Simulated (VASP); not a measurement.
# CuI (F-43m) in VASP: phonons with r2SCAN

Aim: the phonons of CuI with r2SCAN.

Everything below comes from runs of VASP 6.6.1. Logs are shortened: lines on timing, memory, paths and dates and some standing lists are left out, and cuts for length are marked.

## (1) The cell of the first run

The structure is cubic, space group F-43m (No. 216). Conventional cell: a = 6.023 Å, b = 6.023 Å, c = 6.023 Å, α = 90.00°, β = 90.00°, γ = 90.00°. Cu (site symmetry -43m) has 4 I at 2.61 Å within 3.4 Å. I (site symmetry -43m) has 4 Cu at 2.61 Å within 3.4 Å.

## (2) Phonons, r2SCAN

Contents of INCAR:

```
SYSTEM = CuI
ALGO = Normal
EDIFF = 1E-8
ENCUT = 520
IBRION = 6
ISIF = 2
ISMEAR = 0
LASPH = .True.
LCHARG = .False.
LMIXTAU = .True.
LREAL = .False.
LWAVE = .False.
METAGGA = R2SCAN
NBANDS = 16
NELM = 80
NFREE = 2
NSW = 1
POTIM = 0.015
PREC = Accurate
SIGMA = 0.01
```

Contents of KPOINTS:

```
k-points
0
Gamma
  8 8 8
  0 0 0
```

Contents of POSCAR:

```
CuI
1.0
    0.0000000000      3.0114135831      3.0114135831
    3.0114135831      0.0000000000      3.0114135831
    3.0114135831      3.0114135831      0.0000000000
Cu I
1 1
Direct
    0.2500000000      0.2500000000      0.2500000000
    0.0000000000      0.0000000000      0.0000000000
```

Potentials or basis: VASP PAW PBE potentials, release 64 (Cu, I).

On the command line:

```
$ cat potpaw_PBE.64/Cu/POTCAR potpaw_PBE.64/I/POTCAR > POTCAR
$ mpirun -np 1 vasp_std > vasp.out
```

OUTCAR:

```text
SYSTEM = CuI
   EDIFF = 1E-8
   ENCUT = 520
   IBRION = 6
   ISIF = 2
   ISMEAR = 0
   LASPH = .True.
   LREAL = .False.
   METAGGA = R2SCAN
   NELM = 80
   NFREE = 2
   NSW = 1
   POTIM = 0.015
   PREC = Accurate

 ion  position               nearest neighbor table
   1  0.250  0.250  0.250-   2 2.61   2 2.61   2 2.61   2 2.61
   2  0.000  0.000  0.000-   1 2.61   1 2.61   1 2.61   1 2.61

  LATTYP: Found a face centered cubic cell.
 ALAT       =     6.0228271662

  Lattice vectors:

 A1 = (   0.0000000000,   3.0114135831,   3.0114135831)
 A2 = (   3.0114135831,   0.0000000000,   3.0114135831)
 A3 = (   3.0114135831,   3.0114135831,   0.0000000000)

Analysis of symmetry for initial positions (statically):
=====================================================================
 Subroutine PRICEL returns:
 Original cell was already a primitive cell.

 Routine SETGRP: Setting up the symmetry group for a
 face centered cubic supercell.

 Subroutine GETGRP returns: Found 24 space group operations
 (whereof 24 operations were pure point group operations)
 out of a pool of 48 trial point group operations.

The static configuration has the point symmetry T_d .

Analysis of symmetry for dynamics (positions and initial velocities):
=====================================================================
 Subroutine PRICEL returns:
 Original cell was already a primitive cell.

 Routine SETGRP: Setting up the symmetry group for a
 face centered cubic supercell.

 Subroutine GETGRP returns: Found 24 space group operations
 (whereof 24 operations were pure point group operations)
 out of a pool of 48 trial point group operations.

The dynamic configuration has the point symmetry T_d .

 Subroutine INISYM returns: Found 24 space group operations
 (whereof 24 operations are pure point group operations),
 and found     1 'primitive' translations

----------------------------------------------------------------------------------------

                                     Primitive cell

  volume of cell :      54.6187

  direct lattice vectors                    reciprocal lattice vectors
     0.000000000  3.011413583  3.011413583    -0.166034982  0.166034982  0.166034982
     3.011413583  0.000000000  3.011413583     0.166034982 -0.166034982  0.166034982
     3.011413583  3.011413583  0.000000000     0.166034982  0.166034982 -0.166034982

  length of vectors
     4.258781931  4.258781931  4.258781931     0.287581025  0.287581025  0.287581025

  position of ions in fractional coordinates (direct lattice)
     0.250000000  0.250000000  0.250000000
     0.000000000  0.000000000  0.000000000

  ion indices of the primitive-cell ions
   primitive index   ion index
                 1           1
                 2           2

----------------------------------------------------------------------------------------

 KPOINTS: k-points

Automatic generation of k-mesh.
 Grid dimensions read from file:
 generate k-points for:    8    8    8

 Generating k-lattice:

  Cartesian coordinates                     Fractional coordinates (reciprocal lattice)
    -0.020754373  0.020754373  0.020754373     0.125000000  0.000000000  0.000000000
     0.020754373 -0.020754373  0.020754373     0.000000000  0.125000000  0.000000000
     0.020754373  0.020754373 -0.020754373     0.000000000  0.000000000  0.125000000

  Length of vectors
[... 47 lines left out ...]
   ISTART =      0    job   : 0-new  1-cont  2-samecut
   ICHARG =      2    charge: 1-file 2-atom 10-const
   ISPIN  =      1    spin polarized calculation?
   LNONCOLLINEAR =      F non collinear calculations
   LSORBIT =      F    spin-orbit coupling
   LASPH  =      T    aspherical Exc in radial PAW
   ENCUT  =  520.0 eV  38.22 Ry    6.18 a.u.   7.92  7.92  7.92*2*pi/ulx,y,z
   NELM   =     80;   NELMIN=  2; NELMDL= -5     # of ELM steps
   EDIFF  = 0.1E-07   stopping-criterion for ELM
   LREAL  =      F    real-space projection
   EDIFFG = 0.1E-06   stopping-criterion for IOM
   NSW    =     61    number of steps for IOM
   IBRION =      6    ionic relax: 0-MD 1-quasi-New 2-CG
   NFREE  =      2    steps in history (QN), initial steepest desc. (CG)
   ISIF   =      2    stress and relaxation
   ISYM   =      2    0-nonsym 1-usesym 2-fastsym
   POTIM  = 0.0150    time-step for ionic-motion
   TEBEG  =    0.0;   TEEND  =   0.0 temperature during run
   PSTRESS=    0.0 pullay stress
   NELECT =      18.0000    total number of electrons
   NUPDOWN=      -1.0000    fix difference up-down
   EMIN   =  10.00;   EMAX   =-10.00  energy-range for DOS
   EFERMI =   0.00;   METHOD = LEGACY
   ISMEAR =     0;   SIGMA  =   0.01  broadening in eV -4-tet -1-fermi 0-gaus
   EFERMI_NEDOS =   21; number of points for ismear=-14 and -15
   IALGO  =     38    algorithm
   IMIX   =      4    mixing-type and parameters
     AMIX     =   0.40;   BMIX     =  1.00
     AMIX_MAG =   1.60;   BMIX_MAG =  1.00
  volume/ion in A,a.u.               =      27.31       184.29
  Fermi-wavevector in a.u.,A,eV,Ry     =   1.130799  2.136900 17.397844  1.278705
  Thomas-Fermi vector in A             =   2.267496
   LORBIT       =      0    0 simple, 1 ext, 2 COOP (PROOUT), +10 PAW based schemes
   METAGGA = R2SCAN    functional components
   LHFCALC =     F    Hartree Fock is set to
   AEXX    =    0.0000 exact exchange contribution
   IVDW    =     0    specifies the selected vdW correction
   LEPSILON=     F    determine dielectric tensor
   LRPA    =     F    only Hartree local field effects (RPA)
 finite differences with symmetry
 non-spin polarized calculation
 Gauss-broadening in eV      SIGMA  =   0.01
  energy-cutoff  :      520.00
  volume of cell :       54.62
 maximum number of plane-waves:      1480
   NGX = 15   NGY = 15   NGZ = 15

--------------------------------------- Ionic step        1  -------------------------------------------

 number of electron      18.0000016 magnetization

 Free energy of the ion-electron system (eV)
  ---------------------------------------------------
  ext. energy  EPLUGINS =         0.00000000
  ---------------------------------------------------
  free energy    TOTEN  =       -35.79548964 eV

  energy without entropy =      -35.79548964  energy(sigma->0) =      -35.79548964

------------------------ aborting loop because EDIFF is reached ----------------------------------------

  FORCE on cell =-STRESS in cart. coord.  units (eV):
  Direction    XX          YY          ZZ          XY          YZ          ZX
  --------------------------------------------------------------------------------------
  -------------------------------------------------------------------------------------
  Total       -0.0091699     -0.0091699     -0.0091699      0.0000000     -0.0000000     -0.0000000
  in kB       -0.2689887     -0.2689887     -0.2689887      0.0000000     -0.0000000     -0.0000000
  external PRESSURE =      -0.2689887 kB  Pullay stress =       0.0000000 kB
[... 131 lines left out ...]
--------------------------------------- Ionic step        5  -------------------------------------------

 number of electron      18.0000016 magnetization

 Free energy of the ion-electron system (eV)
  ---------------------------------------------------
  ext. energy  EPLUGINS =         0.00000000
  ---------------------------------------------------
  free energy    TOTEN  =       -35.79519157 eV

  energy without entropy =      -35.79519157  energy(sigma->0) =      -35.79519157

 E-fermi :   4.5814     XC(G=0):  -9.5483

 val. band max:        4.4837117885   @ k =   0.0000   0.0000   0.0000
 cond. band min:       6.1503610159   @ k =   0.0000   0.0000   0.0000
 fundamental gap:      1.6666492273
 Fermi energy:         4.5814246224

 k-point     1 :       0.0000    0.0000    0.0000
  band No.  band energies     occupation
      1     -10.1572      2.00000
      2       0.5631      2.00000
      3       0.5846      2.00000
      4       0.6063      2.00000
      5       2.5578      2.00000
      6       2.5580      2.00000
[... 433 lines left out ...]
      3       0.0102      2.00000
      4       0.5364      2.00000
      5       2.4875      2.00000
      6       2.5682      2.00000
[... 8 lines left out ...]
     15      15.7556      0.00000
     16      16.4496      0.00000

 [... further k-points ...]
[... 5 lines left out ...]
  --------------------------------------------------------------------------------------
  -------------------------------------------------------------------------------------
  Total       -0.0093219     -0.0083370     -0.0083370      0.0000000     -0.0548708      0.0000000
  in kB       -0.2734481     -0.2445555     -0.2445555      0.0000000     -1.6095730      0.0000000
  external PRESSURE =      -0.2541864 kB  Pullay stress =       0.0000000 kB
[... 17 lines left out ...]
  FREE ENERGIE OF THE ION-ELECTRON SYSTEM (eV)
  ---------------------------------------------------
  free  energy   TOTEN  =       -35.7951915666 eV

  energy  without entropy=      -35.7951915666  energy(sigma->0) =      -35.79519157

 INTERNAL STRAIN TENSORS FROM DISPLACED ATOMS
 ============================================

 INTERNAL STRAIN TENSOR FOR ION    1 for displacements in x,y,z  (eV/Angst):
          X           Y           Z          XY          YZ          ZX
  --------------------------------------------------------------------------------
  x    -0.00000     0.00000     0.00000     0.00000    -3.38210     0.00000
  y     0.00000    -0.00000     0.00000     0.00000     0.00000    -3.38210
  z     0.00000     0.00000    -0.00000    -3.38210     0.00000     0.00000

 INTERNAL STRAIN TENSOR FOR ION    2 for displacements in x,y,z  (eV/Angst):
          X           Y           Z          XY          YZ          ZX
  --------------------------------------------------------------------------------
  x     0.00000     0.00000     0.00000     0.00000     3.61957     0.00000
  y     0.00000     0.00000     0.00000     0.00000     0.00000     3.61957
  z     0.00000     0.00000     0.00000     3.61957     0.00000     0.00000

 Eigenvectors and eigenvalues of the dynamical matrix
 ----------------------------------------------------

   1 f  =    3.909286 THz    24.562771 2PiTHz  130.399759 cm-1    16.167502 meV
             X         Y         Z           dx          dy          dz
      1.505707  1.505707  1.505707     0.818301   -0.000000    0.000000
      0.000000  0.000000  0.000000    -0.574790    0.000000    0.000000
[... 21 lines left out ...]
   6 f/i=    0.013611 THz     0.085521 2PiTHz    0.454017 cm-1     0.056291 meV
             X         Y         Z           dx          dy          dz
      1.505707  1.505707  1.505707     0.550339   -0.165591    0.009478
      0.000000  0.000000  0.000000     0.783492   -0.235745    0.013493

 ELASTIC MODULI CONTR FROM IONIC RELAXATION (kBar)
 Direction    XX          YY          ZZ          XY          YZ          ZX
 --------------------------------------------------------------------------------
 XX          -0.0000      0.0000      0.0000      0.0000     -0.0000      0.0000
 YY           0.0000     -0.0000      0.0000      0.0000      0.0000     -0.0000
 ZZ           0.0000      0.0000     -0.0000     -0.0000      0.0000      0.0000
 XY           0.0000      0.0000     -0.0000   -136.0785      0.0000      0.0000
 YZ          -0.0000      0.0000      0.0000      0.0000   -136.0785      0.0000
 ZX           0.0000     -0.0000      0.0000      0.0000      0.0000   -136.0785
 --------------------------------------------------------------------------------
```

Wall time 29 min (1 thread of AMD EPYC 7R43 (Zen 3), shared host); peak memory 0.25 GiB.

What came out:

```
Highest phonon frequency at Γ, LO-TO splitting left out : 130 cm⁻¹
```

Phonon frequencies in cm⁻¹ (negative: imaginary):
```tsv
q point	frequencies
(0.000, 0.000, 0.000)	0 0 0 130 130 130
```

Caveat: the PAW data sets were made with another functional, which shifts forces and pressure a little; spin-orbit coupling is left out, which moves the levels of the heavy elements.
